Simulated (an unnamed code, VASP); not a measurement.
## Cross-check of B2W between VASP and the unnamed code

One calculation is typed for both programs; each brings its own data sets. How far apart do they land? The cell is taken from a series of runs on this material, whose earlier steps may have relaxed, scaled, displaced or heated it; both programs get it as it stands.

Program: the unnamed code. Level of theory: plane waves, with VASP 6.6.1 beside it; PBEsol with D3(BJ). Results are calculated unless marked as measured.

**1. The structure**

Symmetry: P6_3/mmc, No. 194, hexagonal system. Conventional cell: a = 2.983 Å, b = 2.983 Å, c = 13.879 Å, α = 90.00°, β = 90.00°, γ = 120.00°. Nearest to B lie 3 B at 1.85 Å and 4 W at 2.25 to 2.33 Å. B has 3 B at 1.72 Å and 6 W at 2.32 Å nearest. Nearest to B lie 3 B at 1.72 Å and 6 W at 2.32 Å. W has 10 B at 2.25 to 2.33 Å nearest. Farther neighbours are not listed.

Structure file:

```xyz
12
Lattice="2.9831 0.0000 0.0000 -1.4915 2.5834 0.0000 0.0000 0.0000 13.8790" Properties=species:S:1:pos:R:3 pbc="T T T"
B     0.0000    1.7223   13.5417
B     1.4915    0.8611    6.6022
B     0.0000    1.7223    7.2768
B     1.4915    0.8611    0.3373
B     0.0000    1.7223   10.4093
B     1.4915    0.8611    3.4697
B     0.0000    0.0000    3.4697
B     0.0000    0.0000   10.4093
W     0.0000    1.7223    1.9096
W     1.4915    0.8611    8.8491
W     0.0000    1.7223    5.0299
W     1.4915    0.8611   11.9694
```

**2. VASP: relaxation of cell and atoms, PBEsol with D3(BJ)**

The relaxed volume is the usual yardstick between codes: in a stiff, nearly cubic crystal its relative difference is about their pressure difference at one cell divided by the bulk modulus.

Lines of VASP's logs that name or quote its potential files are left out.

File INCAR:

```
SYSTEM = B2W
PREC = Accurate
ENCUT = 600
EDIFF = 1E-07
NELM = 120
ISMEAR = 0
SIGMA = 0.1
LREAL = .FALSE.
ALGO = Normal
GGA = PS
IVDW = 12
NBANDS = 36
LASPH = .TRUE.
LORBIT = 11
LWAVE = .FALSE.
LCHARG = .FALSE.
ISIF = 3
IBRION = 2
NSW = 80
EDIFFG = -0.005
GGA_COMPAT = .FALSE.
NELMIN = 4
KPAR = 2
```

File POSCAR:

```
B2W
1.0
    2.9831000000      0.0000000000      0.0000000000
   -1.4915500000      2.5834400000      0.0000000000
    0.0000000000      0.0000000000     13.8790000000
B W
8 4
Direct
    0.3333334624      0.6666669247      0.9756999784
    0.6666667312      0.3333334624      0.4756999784
    0.3333334624      0.6666669247      0.5243000216
    0.6666667312      0.3333334624      0.0243000216
    0.3333334624      0.6666669247      0.7500000000
    0.6666667312      0.3333334624      0.2500000000
    0.0000000000      0.0000000000      0.2500000000
    0.0000000000      0.0000000000      0.7500000000
    0.3333334624      0.6666669247      0.1375900281
    0.6666667312      0.3333334624      0.6375900281
    0.3333334624      0.6666669247      0.3624099719
    0.6666667312      0.3333334624      0.8624099719
```

File KPOINTS:

```
Automatic mesh
0
Gamma
12 12 2
0 0 0
```

Potentials, in the order of the species: B and W (PBE family, release 64).

Launch:

```sh
$ mpirun -np 2 vasp_std
```

Numbers of over 12 decimals in the logs are rounded to 6 here.

The program printed:

```text
[banner, memory and clock lines left out]
running    2 mpi-ranks, on    1 nodes
 distrk:  each k-point on    1 cores,    2 groups
 distr:  one band on    1 cores,    1 groups

 POSCAR found type information on POSCAR B W
 POSCAR found :  2 types and      12 ions
|                                                                             |
|               ----> ADVICE to this user running VASP <----                  |
|                                                                             |
|     You enforced a specific xc type in the INCAR file but a different       |
|     [... a line on the potential file left out ...]
|     I HOPE YOU KNOW WHAT YOU ARE DOING!                                     |
|                                                                             |

 LDA part: xc-table for (Slater+PW92), standard interpolation
 POSCAR, INCAR and KPOINTS ok, starting setup
 FFT: planning ... GRIDC
 FFT: planning ... GRID_SOFT
 FFT: planning ... GRID
 WAVECAR not read
 entering main loop
       N       E                     dE             d eps       ncg     rms          rms(c)
DAV:   1     0.184465268969E+03    0.18447E+03   -0.23801E+04  2736   0.138E+03
DAV:   2    -0.105836405761E+03   -0.29030E+03   -0.27052E+03  3084   0.327E+02
DAV:   3    -0.128497781392E+03   -0.22661E+02   -0.21546E+02  3920   0.705E+01
DAV:   4    -0.129087327788E+03   -0.58955E+00   -0.57977E+00  3704   0.106E+01
DAV:   5    -0.129099652298E+03   -0.12325E-01   -0.12286E-01  3784   0.143E+00    0.685E+01
DAV:   6    -0.116632568701E+03    0.12467E+02   -0.47599E+01  3772   0.279E+01    0.223E+01
DAV:   7    -0.116402447757E+03    0.23012E+00   -0.30763E+00  3488   0.915E+00    0.127E+01
DAV:   8    -0.116312388431E+03    0.90059E-01   -0.28117E-01  3372   0.268E+00    0.443E-01
DAV:   9    -0.116308298580E+03    0.40899E-02   -0.28244E-02  3432   0.966E-01    0.262E-01
DAV:  10    -0.116307326566E+03    0.97201E-03   -0.51104E-03  3384   0.304E-01    0.180E-01
DAV:  11    -0.116307256101E+03    0.70465E-04   -0.53444E-04  3560   0.132E-01    0.443E-02
DAV:  12    -0.116307253203E+03    0.28972E-05   -0.78870E-05  3276   0.511E-02    0.149E-02
DAV:  13    -0.116307248590E+03    0.46134E-05   -0.20327E-05  3376   0.205E-02    0.163E-02
DAV:  14    -0.116307248395E+03    0.19515E-06   -0.17923E-06  3448   0.727E-03    0.170E-03
DAV:  15    -0.116307248456E+03   -0.60686E-07   -0.18396E-07  2060   0.226E-03
   1 F= -.12095941E+03 E0= -.12095287E+03  d E =-.120959E+03
[... from here on, the cycles between the ionic steps are left out ...]
   2 F= -.12096439E+03 E0= -.12095806E+03  d E =-.497835E-02
   3 F= -.12101719E+03 E0= -.12101064E+03  d E =-.577837E-01
   4 F= -.12102252E+03 E0= -.12101600E+03  d E =-.532665E-02
   5 F= -.12102328E+03 E0= -.12101680E+03  d E =-.608672E-02
   6 F= -.12102377E+03 E0= -.12101729E+03  d E =-.487327E-03
   7 F= -.12102428E+03 E0= -.12101781E+03  d E =-.100133E-02
   8 F= -.12102428E+03 E0= -.12101781E+03  d E =-.100115E-02
 curvature:  -0.31 expect dE=-0.370E-04 dE for cont linesearch -0.666E-07
 ZBRENT: accuracy reached
 trial: gam= 0.02468 g(F)=  0.107E-03 g(S)=  0.126E-04 ort = 0.327E-04 (trialstep = 0.783E+00)
 search vector abs. value=  0.125E-03
 bond charge predicted
       N       E                     dE             d eps       ncg     rms          rms(c)
DAV:   1    -0.116352971865E+03   -0.78361E-03   -0.40215E-03  2740   0.286E-01    0.180E-02
DAV:   2    -0.116352969672E+03    0.21929E-05   -0.48569E-05  3588   0.408E-02    0.198E-02
DAV:   3    -0.116352968681E+03    0.99032E-06   -0.12344E-06  3412   0.509E-03    0.156E-02
DAV:   4    -0.116352966735E+03    0.19463E-05   -0.38932E-06  3296   0.807E-03    0.146E-03
DAV:   5    -0.116352966710E+03    0.25472E-07   -0.29441E-07  2504   0.309E-03
   9 F= -.12102433E+03 E0= -.12101785E+03  d E =-.481732E-04
 trial-energy change:   -0.000048  1 .order   -0.000050   -0.000095   -0.000005
 step:   0.8310(harm=  0.8257)  dis= 0.00093  next Energy=  -121.024329 (dE=-0.483E-04)
 reached required accuracy - stopping structural energy minimisation
```

Parts of OUTCAR (step 2):

```text
ion  position               nearest neighbor table
   1  0.333  0.667  0.976-   4 1.85   4 1.85   4 1.85   9 2.25  12 2.33  12 2.33  12 2.33
   2  0.667  0.333  0.476-   3 1.85   3 1.85   3 1.85  10 2.25  11 2.33  11 2.33  11 2.33
   3  0.333  0.667  0.524-   2 1.85   2 1.85   2 1.85  11 2.25  10 2.33  10 2.33  10 2.33
   4  0.667  0.333  0.024-   1 1.85   1 1.85   1 1.85  12 2.25   9 2.33   9 2.33   9 2.33
   5  0.333  0.667  0.750-   8 1.72   8 1.72   8 1.72  10 2.32  12 2.32  12 2.32  10 2.32  10 2.32
                            12 2.32
   6  0.667  0.333  0.250-   7 1.72   7 1.72   7 1.72  11 2.32   9 2.32  11 2.32   9 2.32  11 2.32
                             9 2.32
   7  0.000  0.000  0.250-   6 1.72   6 1.72   6 1.72   9 2.32  11 2.32  11 2.32   9 2.32   9 2.32
                            11 2.32
   8  0.000  0.000  0.750-   5 1.72   5 1.72   5 1.72  12 2.32  10 2.32  12 2.32  10 2.32  12 2.32
                            10 2.32
   9  0.333  0.667  0.138-   1 2.25   6 2.32   7 2.32   7 2.32   6 2.32   6 2.32   7 2.32   4 2.33
                             4 2.33   4 2.33  11 3.12
  10  0.667  0.333  0.638-   2 2.25   8 2.32   5 2.32   5 2.32   8 2.32   5 2.32   8 2.32   3 2.33
                             3 2.33   3 2.33  12 3.12
  11  0.333  0.667  0.362-   3 2.25   6 2.32   7 2.32   7 2.32   6 2.32   6 2.32   7 2.32   2 2.33
                             2 2.33   2 2.33   9 3.12
  12  0.667  0.333  0.862-   4 2.25   8 2.32   5 2.32   5 2.32   8 2.32   5 2.32   8 2.32   1 2.33
                             1 2.33   1 2.33  10 3.12

  LATTYP: Found a hexagonal cell.
 ALAT       =     2.9831000000
 C/A-ratio  =     4.6525426570

 Subroutine GETGRP returns: Found 24 space group operations
 (whereof 12 operations were pure point group operations)

The static configuration has the point symmetry D_3d.
 The point group associated with its full space group is D_6h.

 Found     38 irreducible k-points:

   k-points           NKPTS =     38   k-points in BZ     NKDIM =     38   number of bands    NBANDS=     36

   dimension x,y,z NGX =    24 NGY =   24 NGZ =  112
   dimension x,y,z NGXF=    48 NGYF=   48 NGZF=  224

   ENCUT  =  600.0 eV  44.10 Ry    6.64 a.u.   5.96  5.96 27.72*2*pi/ulx,y,z

   NELECT =      48.0000    total number of electrons

 k-points in reciprocal lattice and weights: Automatic mesh
   0.00000000  0.00000000  0.00000000       0.003
   0.08333333  0.00000000  0.00000000       0.021
   0.16666667  0.00000000  0.00000000       0.021
   0.25000000  0.00000000  0.00000000       0.021
   0.33333333  0.00000000  0.00000000       0.021
   0.41666667  0.00000000  0.00000000       0.021
   0.50000000  0.00000000  0.00000000       0.010
   0.08333333  0.08333333  0.00000000       0.021
   0.16666667  0.08333333  0.00000000       0.042
[...]
0.33333333  0.25000000  0.50000000       0.042
   0.33333333  0.33333333  0.50000000       0.007

 Edisp (eV)   -4.67209

 average (electrostatic) potential at core
       1 -23.5629       2 -23.5629       3 -23.5629       4 -23.5629       5 -24.6750
       6 -24.6750       7 -24.7763       8 -24.7763       9 -36.6962      10 -36.6962
      11 -36.6962      12 -36.6962

 E-fermi :   9.1158

 k-point     1 :       0.0000    0.0000    0.0000
  band No.  band energies     occupation
    ...
     22       7.5594      2.00000
     23       7.5594      2.00000
     24       7.6307      2.00000
     25       8.4053      2.00000
     26       8.4053      2.00000
     27       9.5713      0.00000
     28       9.5713      0.00000
     29       9.8816      0.00000
     30       9.8816      0.00000
     31      10.0208      0.00000
    ...

 k-point     2 :       0.0833    0.0000    0.0000
  band No.  band energies     occupation
    ...
     22       7.3435      2.00000
     23       7.3691      2.00000
     24       7.5568      2.00000
     25       8.3577      2.00000
     26       8.7084      2.00000
     27       9.6200      0.00000
     28       9.8100      0.00000
     29       9.8220      0.00000
     30      10.2338      0.00000
     31      10.3788      0.00000
    ...

 k-point     3 :       0.1667    0.0000    0.0000
  band No.  band energies     occupation
    ...
     21       6.7934      2.00000
     22       6.8366      2.00000
     23       7.7952      2.00000
     24       7.9463      2.00000
     25       8.5246      2.00000
     26       9.2362      0.08856
     27       9.5984      0.00000
     28       9.6030      0.00000
     29      10.1964      0.00000
     30      10.8077      0.00000
    ...

 Edisp (eV)   -4.67136

  Total      -0.00373    -0.00373    -0.01527     0.00000     0.00000     0.00000
  in kB      -0.05613    -0.05613    -0.22960     0.00000     0.00000     0.00000
  external pressure =       -0.11 kB  Pullay stress =        0.00 kB

  energy-cutoff  :      600.00
  volume of cell :      106.54
      direct lattice vectors                 reciprocal lattice vectors
     2.978105726 -0.000000000  0.000000000     0.335783915  0.193864962 -0.000000000
    -1.489052863  2.579114833  0.000000000     0.000000000  0.387729925 -0.000000000
     0.000000000  0.000000000 13.870477876    -0.000000000 -0.000000000  0.072095569

 POSITION                                       TOTAL-FORCE (eV/Angst)
 -----------------------------------------------------------------------------------
      0.00000      1.71941     13.54643         0.000000      0.000000      0.001747
      1.48905      0.85971      6.61119        -0.000000     -0.000000      0.001747
      0.00000      1.71941      7.25929         0.000000      0.000000     -0.001747
      1.48905      0.85971      0.32405        -0.000000     -0.000000     -0.001747
      0.00000      1.71941     10.40286        -0.000000     -0.000000      0.000000
      1.48905      0.85971      3.46762         0.000000      0.000000      0.000000
     -1.48905      2.57911      3.46762         0.000000     -0.000000      0.000000
      2.97811     -0.00000     10.40286        -0.000000      0.000000      0.000000
      0.00000      1.71941      1.87914        -0.000000      0.000000     -0.000408
      1.48905      0.85971      8.81438        -0.000000     -0.000000     -0.000408
      0.00000      1.71941      5.05610         0.000000      0.000000      0.000408
      1.48905      0.85971     11.99134         0.000000     -0.000000      0.000408
 -----------------------------------------------------------------------------------
    total drift:                               -0.000000     -0.000104     -0.000000

  FREE ENERGIE OF THE ION-ELECTRON SYSTEM (eV)
  ---------------------------------------------------
  free  energy   TOTEN  =      -121.0243284484 eV

  energy  without entropy=     -121.0113716386  energy(sigma->0) =     -121.01785004

 reached required accuracy - stopping structural energy minimisation

 total charge
# of ion       s       p       d       tot
------------------------------------------
    1        0.677   1.257   0.000   1.934
    2        0.677   1.257   0.000   1.934
    3        0.677   1.257   0.000   1.934
    4        0.677   1.257   0.000   1.934
    5        0.681   1.423   0.000   2.104
    6        0.681   1.423   0.000   2.104
    7        0.689   1.397   0.000   2.086
    8        0.689   1.397   0.000   2.086
    9        0.591   0.804   4.552   5.946
   10        0.591   0.804   4.552   5.946
   11        0.591   0.804   4.552   5.946
   12        0.591   0.804   4.552   5.946
--------------------------------------------------
tot          7.812  13.884  18.206  39.902

[... 3 further parts left out ...]
```

Dispersion corrections of this kind ignore metallic screening and tend to overbind metals. The data set W keeps the semicore shell frozen, which is cheaper and a little less accurate.

(Continued in part 2 of 2.)

[Lines on the potential files, build, host, timing and source positions are cut from VASP's logs without a mark.]

[Logs are printed without paths, hosts, clocks, repeated set-up lines and the standing remarks that a program may print on its own settings, such as how far it seeks lower states.]

[Hosts, paths, dates, database ids (printed as entryN), source tags and the programs' standing remarks are cut or masked in the printed files.]

[VASP runs that did not converge can be left out without a line of their own.]
